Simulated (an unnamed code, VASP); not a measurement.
# SiC: VASP beside the unnamed code

One calculation is typed for both programs; each brings its own data sets. How far apart do they land? The cell is taken from a series of runs on this material, whose earlier steps may have relaxed, scaled, displaced or heated it; both programs get it as it stands.

Main program and level: unnamed code; plane waves, with VASP 6.6.1 beside it; PBE with D3(BJ).

## Step 1: Set-up

It takes space group P6_3mc (No. 186, hexagonal). The conventional cell has a = 3.072 Å, b = 3.072 Å, c = 10.057 Å, α = 90.00°, β = 90.00°, γ = 120.00°. Nearest to Si lie 4 C at 1.88 to 1.89 Å. Nearest to C lie 4 Si at 1.88 to 1.89 Å. Nearest to C lie 4 Si at 1.88 to 1.89 Å. Farther neighbours are not listed.

## Step 2: unnamed code: zone-centre phonons, PBE with D3(BJ)

The unnamed code runs on its default PAW (the set named soft_2) files.

Second derivatives magnify differences that forces hide, and they need a tight electronic threshold.

The input, input.yaml:

```yaml
crystal:
  lattice:
    - [3.0723019921, 0.0, 0.0]
    - [-1.5361509961, 2.6606915733, 0.0]
    - [0.0, 0.0, 10.0570049348]
  atoms:
    - { symbol: Si, position: [0.6666666667, 0.3333333333, 0.9378311392] }
    - { symbol: Si, position: [0.3333333333, 0.6666666667, 0.4378311392] }
    - { symbol: Si, position: [0.0, 0.0, 0.6879106309] }
    - { symbol: Si, position: [0.0, 0.0, 0.1879106309] }
    - { symbol: C, position: [0.6666666667, 0.3333333333, 0.7498127515] }
    - { symbol: C, position: [0.3333333333, 0.6666666667, 0.2498127515] }
    - { symbol: C, position: [0.0, 0.0, 0.5004444784] }
    - { symbol: C, position: [0.0, 0.0, 0.0004444784] }
kpoints:
  mp_grid: { grid: [9, 9, 4] }
hamiltonian:
  xc: pbe
  dispersion: d3bj
scf:
  occupations: { method: fixed }
output:
  eigenvalues: true
phonons:
  method: dfpt
  dielectric: true
  rigid_motions: translations
  raman: true
```

On the command line:

```sh
> dft run input.yaml --threads 4 --pin off --max-ram 7168MiB --backend cpu --events-out ev --progress --plain --runs-dir out
```

Numbers of over 12 decimals in the logs are rounded to 6 here.

Output:

```text
Engine: dft, aarch64-unknown-linux-gnu
Pseudopotentials: kind: paw
Pseudopotential: Si, paw, valence charge 4, recommended cutoff 420 eV (normal), Si.paw
Pseudopotential: C, paw, valence charge 4, recommended cutoff 420 eV (normal), C.paw
Functional definition: PBE
  parameter kappa = 0.804
  parameter beta = 0.066725
  exchange = pbe_x(kappa = kappa, mu = beta*pi^2/3)
  correlation = pbe_c(beta = beta)
Crystal: 8 atoms, lattice volume = 82.210 Å³
Basis set: ecut = 420 eV, 1605 PW (Γ), exchange–correlation on 48×48×144 points (8 copies of the dense FFT grid, shifted against one another)
Bands: 24, of which v1, the nominal top of the filled ones, is band 16 counted from 1 (15 counted from 0)
Symmetry: 12 space group operations
k-points: 95 of 324 (irreducible under 2 space group operations, time reversal used)
Non-local potential: Si, projectors of the file, l = 0: 2, l = 1: 2, l = 2: 2
Non-local potential: C, projectors of the file, l = 0: 2, l = 1: 2, l = 2: 1
PAW form: soft (Blöchl's): semilocal exchange-correlation on the pseudo side does not see the compensation charge
PAW one-centre angular grid: Si, 110 points (default); XC on 64 Gauss nodes
PAW one-centre angular grid: C, 110 points (default); XC on 64 Gauss nodes
Initial density: superposition of atomic densities (neutral atoms: chi_scale 0, normalization atom), corrected by the library's trained network
Initial wavefunctions: pseudopotential atomic-orbital guess
Functional: x = pbe(κ = 0.804, μ = 0.219515), c = pbe(β = 0.066725)
SCF iter   1: F=—  HF=-3551.043726 eV  |F-HF|=—  |Δ(HF+E_count)|=         —  Δρ=2.63e-3  dr2=6.08e-3  ethr=1.77e-3  ⟨swp⟩=4.3  Hψ=10252  notcnv=0  defer=538
preconditioner: auto → none  [insulator: Δε(μ)=2.316 eV  Ē_g=11.991 eV  n_scr=6 (ndim 8)  ℏωp=23.2 eV  f_vac=0.000  ε∞_Penn≈4.7]
SCF iter   2: F=—  HF=-3551.043493 eV  |F-HF|=—  |Δ(HF+E_count)|=   2.34e-4  Δρ=9.89e-4  dr2=5.00e-4  ethr=1.90e-5  ⟨swp⟩=2.4  Hψ=4703  notcnv=0  defer=570
SCF iter   3: F=—  HF=-3551.043561 eV  |F-HF|=—  |Δ(HF+E_count)|=   6.83e-5  Δρ=4.30e-4  dr2=6.50e-5  ethr=1.56e-6  ⟨swp⟩=2.0  Hψ=3258  notcnv=0  defer=570
SCF iter   4: F=—  HF=-3551.043668 eV  |F-HF|=—  |Δ(HF+E_count)|=   1.07e-4  Δρ=1.69e-4  dr2=2.45e-5  ethr=2.03e-7  ⟨swp⟩=2.0  Hψ=3502  notcnv=0  defer=518
SCF iter   5: F=—  HF=-3551.043667 eV  |F-HF|=—  |Δ(HF+E_count)|=   8.98e-7  Δρ=3.45e-5  dr2=4.83e-7  ethr=7.67e-8  ⟨swp⟩=2.2  Hψ=3196  notcnv=0  defer=360
SCF iter   6: F=—  HF=-3551.043668 eV  |F-HF|=—  |Δ(HF+E_count)|=   8.87e-7  Δρ=8.53e-6  dr2=6.82e-8  ethr=1.51e-9  ⟨swp⟩=2.0  Hψ=3530  notcnv=0  defer=288
SCF iter   7: F=—  HF=-3551.043668 eV  |F-HF|=—  |Δ(HF+E_count)|=   4.77e-8  Δρ=2.63e-6  dr2=1.17e-8  ethr=2.13e-10  ⟨swp⟩=2.0  Hψ=3257  notcnv=0  defer=288
SCF iter   8: F=—  HF=-3551.043668 eV  |F-HF|=—  |Δ(HF+E_count)|=  3.11e-10  Δρ=9.91e-7  dr2=5.46e-10  ethr=3.65e-11  ⟨swp⟩=2.0  Hψ=2960  notcnv=0  defer=288
SCF iter   9: F=-3551.043668 eV  HF=-3551.043668 eV  |F-HF|=8.64e-12  |Δ(HF+E_count)|=  9.71e-10  Δρ=9.90e-8  dr2=5.03e-12  ethr=1.00e-12  ⟨swp⟩=13.6  Hψ=15477  notcnv=0
SCF 1 converged in 9 iterations: F = -3551.043668 eV  dr2 = 5.03e-12
  greatest PAW one-centre occupation: 0.646 electrons in one spin orbital (limit 2), on the C atom at site 5 (counted from 0), in its partial waves of l = 0
NSCF: frozen V_eff on 4 k-points
DFPT response loops at Γ: preconditioner auto → Resta (q_TF=auto, 2.331 Å⁻¹)  ε∞=5.1 (no band partly filled); β = 1.00, the filter's whole step (`scf.mixing.beta` (0.50) is not read by the response loops at its default; to damp them type it under 1.00, their step now; it binds the ground state too); Broyden in place of MSR1
── the response to a field inside a basis, on 18×18×6 k-points: an SCF that follows is theirs, and a resumed run solves both again ──
Bands: 17, of which v1, the nominal top of the filled ones, is band 16 counted from 1 (15 counted from 0)
k-points: 270 of 1944 (irreducible under 4 space group operations, time reversal used)
Initial density: handed on by an earlier stage of this run
Initial wavefunctions: pseudopotential atomic-orbital guess (no wavefunctions were taken with the density)
Eigensolver: Dense (270 Hₖ)
SCF iter   1: F=—  HF=-3551.031383 eV  |F-HF|=—  |Δ(HF+E_count)|=         —  Δρ=1.87e-4  dr2=6.92e-6  ethr=1.00e-1
preconditioner: auto → none  [insulator: Δε(μ)=2.299 eV  Ē_g=9.837 eV  n_scr=6 (ndim 8)  ℏωp=23.2 eV  f_vac=0.000  ε∞_Penn≈6.5]
SCF iter   2: F=—  HF=-3551.031387 eV  |F-HF|=—  |Δ(HF+E_count)|=   3.99e-6  Δρ=9.04e-5  dr2=1.57e-6  ethr=2.16e-8
SCF iter   3: F=—  HF=-3551.031388 eV  |F-HF|=—  |Δ(HF+E_count)|=   1.66e-6  Δρ=1.37e-5  dr2=1.63e-7  ethr=4.90e-9
SCF iter   4: F=—  HF=-3551.031388 eV  |F-HF|=—  |Δ(HF+E_count)|=   3.87e-8  Δρ=2.66e-6  dr2=5.81e-9  ethr=5.10e-10
[...]
--- Band table (eV; the first three rows and the last of 95) ---
  k-point 0: bands = [... 12 lower, 9.0483, 9.5818, 9.6324, 9.6324, 14.7706, 15.3493, 15.9779, 15.9972, ... 4 higher]
  k-point 1: bands = [... 12 lower, 9.2185, 9.2185, 9.5767, 9.5767, 14.8247, 15.2011, 16.1811, 16.2413, ... 4 higher]
  k-point 2: bands = [... 12 lower, 9.4259, 9.4259, 9.4259, 9.4259, 14.9792, 14.9792, 16.4418, 16.4418, ... 4 higher]
  k-point 94: bands = [... 12 lower, 6.4199, 6.4199, 8.2376, 8.2376, 13.9464, 13.9464, 15.1743, 15.1743, ... 4 higher]
[...]
10.239935    -0.000000    -0.000000
       -0.000000    10.239935     0.000000
       -0.000000     0.000000    10.920627
  ε⁰ − ε∞ (ionic part):
        3.271351    -0.000000    -0.000000
       -0.000000     3.271351     0.000000
       -0.000000     0.000000     3.652155
  softest optical mode at Γ: 190.43 cm⁻¹; the repairs (sum rule, projections) moved no ω² at Γ by more than (1.67 cm⁻¹)²
  Born effective charges Z* (e; rows j = field, columns β = displacement):
    site 0:
         2.69415   -0.00000   -0.00000
        -0.00000    2.69415   -0.00000
        -0.00000   -0.00000    2.65213
    site 1:
         2.69415   -0.00000    0.00000
        -0.00000    2.69415   -0.00000
         0.00000    0.00000    2.65213
    site 2:
         2.70158   -0.00000   -0.00000
        -0.00000    2.70158    0.00000
        -0.00000   -0.00000    2.93611
    site 3:
         2.70158   -0.00000    0.00000
        -0.00000    2.70158   -0.00000
         0.00000   -0.00000    2.93611
    site 4:
        -2.71968    0.00000   -0.00000
        -0.00000   -2.71968   -0.00000
         0.00000    0.00000   -2.75794
    site 5:
        -2.71968    0.00000    0.00000
         0.00000   -2.71968    0.00000
        -0.00000   -0.00000   -2.75794
    site 6:
        -2.67605   -0.00000   -0.00000
         0.00000   -2.67605    0.00000
        -0.00000   -0.00000   -2.83030
    site 7:
        -2.67605    0.00000    0.00000
         0.00000   -2.67605   -0.00000
         0.00000   -0.00000   -2.83030
  Z* charge neutrality: 3.599e-3 e pre-enforcement
  solved inside a basis spanned on kpoints, on 18×18×6 k-points: ε∞ is read to err by 2.7e-2, Z* by 1.2e-2 e (field_mesh: kpoints solves on kpoints); Z* is corrected for what the basis lacks
  Raman tensors (in the event stream and the table raman_tensors.tsv): an entry may err by 1.3e-2 Å², one of the second-order susceptibility by 6.2e-2 pm/V (basis, points and sum rule); their sum over the sites missed zero by 2.115e-4 Å² ahead of its enforcement
  optical modes at Γ without the LO–TO term, one row a degenerate level:
      ω (cm⁻¹)  modes    IR ((D/Å)²/amu)  static Raman (Å⁴/amu)  depolarisation
        190.43      2             0.0000                 0.0905           0.750
        198.41      2             0.0000                 0.7011           0.750
        256.90      2             0.0029                 1.8153           0.750
        397.91      1             0.0000                 0.0000               —
        405.93      1             0.0000                 0.0000               —
        604.86      1             0.1759                 1.8857           0.591
        768.77      2             0.0735                 0.0188           0.750
        776.65      2             0.0000                60.0767           0.750
        780.66      1            85.2226               100.9917           0.707
        784.75      2             0.0000                 0.6382           0.750
        795.81      2           159.6072                37.9410           0.750
        834.42      1             0.3145                 2.2747           0.590
        907.77      1             0.0000                 0.0000               —
        916.27      1             0.0000                 0.0000               —
  optical modes at Γ + LO–TO along q̂ = [1.0000, 0.0000, 0.0000]:
      ω (cm⁻¹)  modes    IR ((D/Å)²/amu)  static Raman (Å⁴/amu)  depolarisation
        190.43      2             0.0000                 0.0905           0.750
        198.41      2             0.0000                 0.7011           0.750
        256.90      1             0.0015                 0.9076           0.750
        256.91      1             0.0006                 0.8934           0.750
        397.91      1             0.0000                 0.0000               —
        405.93      1             0.0000                 0.0000               —
        604.86      1             0.1759                 1.8857           0.591
        768.77      1             0.0367                 0.0094           0.750
        768.78      1             0.0006                 0.0008           0.750
        776.65      2             0.0000                60.0767           0.750
        780.66      1            85.2226               100.9917           0.707
        784.75      2             0.0000                 0.6382           0.750
        795.81      1            79.8036                18.9705           0.750
        834.42      1             0.3145                 2.2747           0.590
        907.77      1             0.0000                 0.0000               —
        916.27      1             0.0000                 0.0000               —
        964.64      1            79.8406                86.8526           0.750
  optical modes at Γ + LO–TO along q̂ = [0.0000, 1.0000, 0.0000]:
      ω (cm⁻¹)  modes    IR ((D/Å)²/amu)  static Raman (Å⁴/amu)  depolarisation
        190.43      2             0.0000                 0.0905           0.750
[...]
397.91      1             0.0000                 0.0000               —
        405.93      1             0.0000                 0.0000               —
[...]
907.77      1             0.0000                 0.0000               —
        916.27      1             0.0000                 0.0000               —
[...]
optical modes at Γ + LO–TO along q̂ = [0.0000, 0.0000, 1.0000]:
      ω (cm⁻¹)  modes    IR ((D/Å)²/amu)  static Raman (Å⁴/amu)  depolarisation
[...]
256.90      2             0.0029                 1.8153           0.750
        397.91      1             0.0000                 0.0000               —
        405.93      1             0.0000                 0.0000               —
        605.09      1             0.0346                 1.6995           0.530
        768.77      2             0.0735                 0.0188           0.750
        776.65      2             0.0000                60.0767           0.750
        784.75      2             0.0000                 0.6382           0.750
        795.81      2           159.6072                37.9410           0.750
        834.15      1             0.0490                 0.3320           0.244
        907.77      1             0.0000                 0.0000               —
        916.27      1             0.0000                 0.0000               —
        956.84      1            85.6295               295.9260           0.748
```

The job ended after 38 min (4 threads of Arm Neoverse N1, shared host; peak memory 4.1 GiB).

Reading the cycles: dr2 is the Hartree energy of the density residual (eV), the measure of convergence; HF is the Harris–Foulkes estimate of the energy, which meets the free energy F at convergence.

(Part 1 of 2 ends here.)

[Lines on the potential files, build, host, timing and source positions are cut from VASP's logs without a mark.]

[Logs are printed without paths, hosts, clocks, repeated set-up lines and the standing remarks that a program may print on its own settings, such as how far it seeks lower states.]

[Hosts, paths, dates, database ids (printed as entryN), source tags and the programs' standing remarks are cut or masked in the printed files.]

[VASP runs that did not converge can be left out without a line of their own.]
